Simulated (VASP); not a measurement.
# EuCd (Pm-3m) in VASP: single point with PBEsol+U

Aim: the single point of EuCd with PBEsol+U.

Program: VASP 6.6.1. These are calculated values, not measurements. Logs are shortened: lines on timing, memory, paths and dates and some standing lists are left out, and cuts for length are marked.

### Step 1. The structure

It takes space group Pm-3m (No. 221, cubic). Conventional cell: a = 3.995 Å, b = 3.995 Å, c = 3.995 Å, α = 90.00°, β = 90.00°, γ = 90.00°. Eu (site symmetry m-3m) is surrounded by 8 Cd at 3.46 Å. Around Cd (site symmetry m-3m) lie 8 Eu at 3.46 Å.

The cell comes from a database or a generator and needn't be the stable form of this composition.

### Step 2. Single point, PBEsol+U, collinear spin, twin_end start

Contents of INCAR:

```
SYSTEM = EuCd
ALGO     = Normal         ! electronic algorithm
EDIFF    = 1E-7           ! SCF threshold, eV
ENCUT    = 520            ! plane-wave cutoff, eV
GGA      = PS             ! functional
ISIF     = 2              ! what is computed and relaxed
ISMEAR   = -1             ! smearing method
ISPIN    = 2              ! spin polarisation
KPAR     = 4            
LASPH    = .TRUE.         ! aspherical terms in the spheres
LCHARG   = .FALSE.        ! write CHGCAR
LDAU     = .TRUE.         ! DFT+U
LDAUJ    = 0 0          
LDAUL    = 3 -1           ! shell
LDAUPRINT= 1            
LDAUTYPE = 2            
LDAUU    = 6 0            ! U, eV
LMAXMIX  = 6              ! l up to which the mixer works
LORBIT   = 11             ! projections on sites
LREAL    = .FALSE.        ! projectors in reciprocal space
LWAVE    = .FALSE.        ! write WAVECAR
MAGMOM   = 7.72 -7.72 0 0 ! initial moments
NBANDS   = 41             ! bands
NELM     = 150            ! most SCF steps
PREC     = Accurate       ! precision mode
SIGMA    = 0.1            ! smearing width, eV
```

Contents of KPOINTS:

```
k-points
0
G
  10 5 10
  0 0 0
```

Contents of POSCAR:

```
EuCd
1.0
    3.9951915000      0.0000000000      0.0000000000
    0.0000000000      7.9903830000      0.0000000000
    0.0000000000      3.9951915000      3.9951915000
Eu Cd
2 2
Direct
    0.5000000000      0.0000000000      0.5000000000
    0.5000000000      0.5000000000      0.5000000000
    0.0000000000      0.0000000000      0.0000000000
    0.0000000000      0.5000000000      0.0000000000
```

Potentials or basis: VASP PAW PBE potentials, release 64 (Eu, Cd).

Launch:

```bash
cat potpaw_PBE.64/Eu/POTCAR potpaw_PBE.64/Cd/POTCAR > POTCAR
mpirun -np 4 vasp_std > vasp.out
```

OUTCAR:

```text
SYSTEM = EuCd
   EDIFF = 1E-7
   ENCUT = 520
   GGA = PS
   ISIF = 2
   ISMEAR = -1
   ISPIN = 2
   LASPH = .TRUE.
   LORBIT = 11
   LREAL = .FALSE.
   NELM = 150
   PREC = Accurate

 ion  position               nearest neighbor table
   1  0.500  0.000  0.500-   3 3.46   3 3.46   4 3.46   4 3.46   3 3.46   3 3.46   4 3.46   4 3.46

   2  0.500  0.500  0.500-   4 3.46   3 3.46   4 3.46   3 3.46   4 3.46   3 3.46   4 3.46   3 3.46

   3  0.000  0.000  0.000-   1 3.46   1 3.46   2 3.46   2 3.46   1 3.46   1 3.46   2 3.46   2 3.46

   4  0.000  0.500  0.000-   2 3.46   1 3.46   2 3.46   1 3.46   2 3.46   1 3.46   2 3.46   1 3.46

  LATTYP: Found a simple tetragonal cell.
 ALAT       =     5.6500540036
 C/A-ratio  =     0.7071067812

  Lattice vectors:

 A1 = (   0.0000000000,   3.9951915000,  -3.9951915000)
 A2 = (   0.0000000000,   3.9951915000,   3.9951915000)
 A3 = (   3.9951915000,   0.0000000000,   0.0000000000)

Analysis of symmetry for initial positions (statically):
=====================================================================
 Subroutine PRICEL returns following result:

  LATTYP: Found a simple cubic cell.
 ALAT       =     3.9951915000
[... 12 lines left out ...]
 Subroutine GETGRP returns: Found 16 space group operations
 (whereof 16 operations were pure point group operations)
 out of a pool of 16 trial point group operations.

The static configuration has the point symmetry D_4h.

Analysis of symmetry for dynamics (positions and initial velocities):
=====================================================================
 Subroutine PRICEL returns following result:

  LATTYP: Found a simple cubic cell.
 ALAT       =     3.9951915000
[... 12 lines left out ...]
 Subroutine GETGRP returns: Found 16 space group operations
 (whereof 16 operations were pure point group operations)
 out of a pool of 16 trial point group operations.

The dynamic configuration has the point symmetry D_4h.

Analysis of structural, dynamic, and magnetic symmetry:
=====================================================================
 Subroutine PRICEL returns following result:

  LATTYP: Found a simple cubic cell.
 ALAT       =     3.9951915000
[... 12 lines left out ...]
 Subroutine GETGRP returns: Found 16 space group operations
 (whereof 16 operations were pure point group operations)
 out of a pool of 16 trial point group operations.

The overall configuration has the point symmetry D_4h.

 Subroutine INISYM returns: Found 16 space group operations
 (whereof 16 operations are pure point group operations),
 and found     2 'primitive' translations

----------------------------------------------------------------------------------------

                                     Primitive cell

  volume of cell :      63.7695

  direct lattice vectors                    reciprocal lattice vectors
     3.995191500  0.000000000  0.000000000     0.250300893  0.000000000  0.000000000
     0.000000000  0.000000000 -3.995191500     0.000000000  0.000000000 -0.250300893
     0.000000000  3.995191500  0.000000000     0.000000000  0.250300893  0.000000000

  length of vectors
     3.995191500  3.995191500  3.995191500     0.250300893  0.250300893  0.250300893

  position of ions in fractional coordinates (direct lattice)
[... 165 lines left out ...]

 onsite density matrix

spin component  1

  0.0003  0.0000 -0.0001 -0.0000 -0.0000 -0.0000 -0.0000
  0.0000  0.0005 -0.0000  0.0000 -0.0000  0.0000  0.0000
 -0.0001 -0.0000  0.0004  0.0000 -0.0000 -0.0000 -0.0000
 -0.0000  0.0000  0.0000  0.0003 -0.0000  0.0000 -0.0000
 -0.0000 -0.0000 -0.0000 -0.0000  0.0004 -0.0000  0.0001
 -0.0000  0.0000 -0.0000  0.0000 -0.0000  0.0004  0.0000
 -0.0000  0.0000 -0.0000 -0.0000  0.0001  0.0000  0.0004

spin component  2

  0.9751 -0.0000  0.0004  0.0000  0.0000  0.0000  0.0000
 -0.0000  0.9704  0.0000 -0.0000  0.0000 -0.0000  0.0000
  0.0004  0.0000  0.9750 -0.0000  0.0000  0.0000  0.0000
  0.0000 -0.0000 -0.0000  0.9755  0.0000  0.0001  0.0000
  0.0000  0.0000  0.0000  0.0000  0.9745  0.0000 -0.0003
  0.0000 -0.0000  0.0000  0.0001  0.0000  0.9746  0.0000
  0.0000  0.0000  0.0000  0.0000 -0.0003  0.0000  0.9746

 occupancies and eigenvectors

  o =  0.0002  v =  0.9079 -0.0000  0.4193  0.0000 -0.0000 -0.0000  0.0000  0.0000  0.0000  0.0000  0.0000  0.0000  0.0000  0.0000      0.0000  0.0000  0.0000  0.0000  0.0000  0.0000  0.0000  0.0000  0.0000  0.0000  0.0000  0.0000  0.0000  0.0000
  o =  0.0002  v = -0.0000 -0.0000 -0.0000  0.9745  0.0000 -0.2245 -0.0000  0.0000  0.0000  0.0000  0.0000  0.0000  0.0000  0.0000      0.0000  0.0000  0.0000  0.0000  0.0000  0.0000  0.0000  0.0000  0.0000  0.0000  0.0000  0.0000  0.0000  0.0000
  o =  0.0003  v = -0.0000 -0.0000 -0.0000  0.0000 -0.6124 -0.0000  0.7906  0.0000  0.0000  0.0000  0.0000  0.0000  0.0000  0.0000      0.0000  0.0000  0.0000  0.0000  0.0000  0.0000  0.0000  0.0000  0.0000  0.0000  0.0000  0.0000  0.0000  0.0000
  o =  0.0004  v = -0.4193  0.0000  0.9079  0.0000 -0.0000  0.0000  0.0000  0.0000  0.0000  0.0000  0.0000  0.0000  0.0000  0.0000      0.0000  0.0000  0.0000  0.0000  0.0000  0.0000  0.0000  0.0000  0.0000  0.0000  0.0000  0.0000  0.0000  0.0000
  o =  0.0004  v = -0.0000  0.0000  0.0000 -0.2245  0.0000 -0.9745 -0.0000  0.0000  0.0000  0.0000  0.0000  0.0000  0.0000  0.0000      0.0000  0.0000  0.0000  0.0000  0.0000  0.0000  0.0000  0.0000  0.0000  0.0000  0.0000  0.0000  0.0000  0.0000
  o =  0.0005  v =  0.0000  0.0000  0.0000  0.0000 -0.7906  0.0000 -0.6124  0.0000  0.0000  0.0000  0.0000  0.0000  0.0000  0.0000      0.0000  0.0000  0.0000  0.0000  0.0000  0.0000  0.0000  0.0000  0.0000  0.0000  0.0000  0.0000  0.0000  0.0000
  o =  0.0005  v = -0.0000 -1.0000  0.0000 -0.0000 -0.0000 -0.0000 -0.0000  0.0000  0.0000  0.0000  0.0000  0.0000  0.0000  0.0000      0.0000  0.0000  0.0000  0.0000  0.0000  0.0000  0.0000  0.0000  0.0000  0.0000  0.0000  0.0000  0.0000  0.0000
  o =  0.9704  v =  0.0000  0.0000  0.0000  0.0000  0.0000  0.0000  0.0000  0.0000  1.0000 -0.0000  0.0000 -0.0000  0.0000 -0.0000      0.0000  0.0000  0.0000  0.0000  0.0000  0.0000  0.0000  0.0000  0.0000  0.0000  0.0000  0.0000  0.0000  0.0000
  o =  0.9743  v =  0.0000  0.0000  0.0000  0.0000  0.0000  0.0000  0.0000  0.0000  0.0000 -0.0000 -0.0000  0.7906  0.0000  0.6124      0.0000  0.0000  0.0000  0.0000  0.0000  0.0000  0.0000  0.0000  0.0000  0.0000  0.0000  0.0000  0.0000  0.0000
  o =  0.9746  v =  0.0000  0.0000  0.0000  0.0000  0.0000  0.0000  0.0000  0.0000 -0.0000 -0.0000 -0.0654 -0.0000  0.9979  0.0000      0.0000  0.0000  0.0000  0.0000  0.0000  0.0000  0.0000  0.0000  0.0000  0.0000  0.0000  0.0000  0.0000  0.0000
  o =  0.9746  v =  0.0000  0.0000  0.0000  0.0000  0.0000  0.0000  0.0000  0.6628 -0.0000 -0.7488  0.0000 -0.0000 -0.0001 -0.0000      0.0000  0.0000  0.0000  0.0000  0.0000  0.0000  0.0000  0.0000  0.0000  0.0000  0.0000  0.0000  0.0000  0.0000
  o =  0.9748  v =  0.0000  0.0000  0.0000  0.0000  0.0000  0.0000  0.0000  0.0000 -0.0000 -0.0000 -0.0000 -0.6124 -0.0000  0.7906      0.0000  0.0000  0.0000  0.0000  0.0000  0.0000  0.0000  0.0000  0.0000  0.0000  0.0000  0.0000  0.0000  0.0000
  o =  0.9755  v =  0.0000  0.0000  0.0000  0.0000  0.0000  0.0000  0.0000  0.1773  0.0000  0.1569  0.9695 -0.0000  0.0635  0.0000      0.0000  0.0000  0.0000  0.0000  0.0000  0.0000  0.0000  0.0000  0.0000  0.0000  0.0000  0.0000  0.0000  0.0000
  o =  0.9755  v =  0.0000  0.0000  0.0000  0.0000  0.0000  0.0000  0.0000  0.7276  0.0000  0.6439 -0.2362  0.0000 -0.0155 -0.0000      0.0000  0.0000  0.0000  0.0000  0.0000  0.0000  0.0000  0.0000  0.0000  0.0000  0.0000  0.0000  0.0000  0.0000

 number of electron      57.9999997 magnetization       0.0000000

 Free energy of the ion-electron system (eV)
  ---------------------------------------------------
  ext. energy  EPLUGINS =         0.00000000
  ---------------------------------------------------
  free energy    TOTEN  =       -25.69010584 eV

  energy without entropy =      -25.61151213  energy(sigma->0) =      -25.65080899

 E-fermi :   1.8870     XC(G=0):  -9.6932

 val. band max:        1.8857142779   @ k =   0.2000   0.4000   0.0000
 cond. band min:       1.9216230358   @ k =   0.5000  -0.4000   0.1000
 fundamental gap:      0.0359087578
 Fermi energy:         1.8870174671

 spin component 1

 k-point     1 :       0.0000    0.0000    0.0000
  band No.  band energies     occupation
      1     -38.6293      1.00000
      2     -35.4786      1.00000
      3     -17.5954      1.00000
      4     -17.5954      1.00000
      5     -17.4801      1.00000
      6     -15.2974      1.00000
[... 2105 lines left out ...]
     40       8.6785      0.00000
     41       8.9705      0.00000

 [... further k-points ...]
[... 5 lines left out ...]
  --------------------------------------------------------------------------------------
  -------------------------------------------------------------------------------------
  Total       -1.6469459     -1.5049033     -1.5049033     -0.0000000      0.0000000      0.0000000
  in kB      -20.6893628    -18.9049864    -18.9049864     -0.0000000      0.0000000      0.0000000
  external PRESSURE =     -19.4997785 kB  Pullay stress =       0.0000000 kB

 VOLUME and BASIS-vectors are now :
 -----------------------------------------------------------------------------
  energy-cutoff  :      520.00
  volume of cell :      127.54
      direct lattice vectors                 reciprocal lattice vectors
     3.995191500  0.000000000  0.000000000     0.250300893  0.000000000  0.000000000
     0.000000000  7.990383000  0.000000000     0.000000000  0.125150446 -0.125150446
     0.000000000  3.995191500  3.995191500     0.000000000  0.000000000  0.250300893

 POSITION                                       TOTAL-FORCE (eV/Angst)
 -----------------------------------------------------------------------------------
      1.99760      1.99760      1.99760        -0.000000     -0.000000      0.000000
      1.99760      5.99279      1.99760        -0.000000      0.000000     -0.000000
      0.00000      0.00000      0.00000         0.000000     -0.000000      0.000000
      0.00000      3.99519      0.00000         0.000000     -0.000000      0.000000
 -----------------------------------------------------------------------------------
    total drift:                                0.000000      0.000000      0.000000

  FREE ENERGIE OF THE ION-ELECTRON SYSTEM (eV)
  ---------------------------------------------------
  free  energy   TOTEN  =       -25.6901058406 eV

  energy  without entropy=      -25.6115121306  energy(sigma->0) =      -25.65080899

 total charge

# of ion       s       p       d       f       tot
--------------------------------------------------
    1        2.054   5.724   0.239   6.815  14.832
    2        2.054   5.724   0.239   6.815  14.832
    3        0.622   0.249   9.452   0.000  10.323
    4        0.622   0.249   9.452   0.000  10.323
--------------------------------------------------
tot          5.352  11.944  19.384  13.630  50.310

 magnetization (x)

# of ion       s       p       d       f       tot
--------------------------------------------------
    1       -0.004  -0.096   0.076   6.810   6.786
    2        0.004   0.096  -0.076  -6.810  -6.786
    3        0.000   0.000   0.000   0.000   0.000
    4        0.000   0.000   0.000   0.000   0.000
--------------------------------------------------
tot          0.000   0.000   0.000   0.000   0.000
```

Wall time 8.8 min (4 MPI ranks of Intel Xeon Platinum 8488C (Sapphire Rapids), shared host); peak memory 0.72 GiB.

Results:

```
Free energy                                           : -25.6901 eV
Pressure                                              : -1.9 GPa
Band gap on the k mesh                                : none (metal or under the smearing width)
Net moment                                            : 0.00 μB per cell
Site moments                                          : Eu +6.79, -6.79; Cd +0.00 μB
Valence electrons inside the program's atomic spheres : Eu 14.83; Cd 10.32
```

Eigenvalues of the final occupation matrices:
```
    site  spin  trace                         eigenvalues
site 1 f     1   6.82  0.97 0.97 0.97 0.97 0.97 0.98 0.98
site 1 f     2   0.00  0.00 0.00 0.00 0.00 0.00 0.00 0.00
site 2 f     1   0.00  0.00 0.00 0.00 0.00 0.00 0.00 0.00
site 2 f     2   6.82  0.97 0.97 0.97 0.97 0.97 0.98 0.98
```

Caveat: the PAW data sets were made with another functional, which shifts forces and pressure a little; spin-orbit coupling is left out, which moves the levels of the heavy elements.
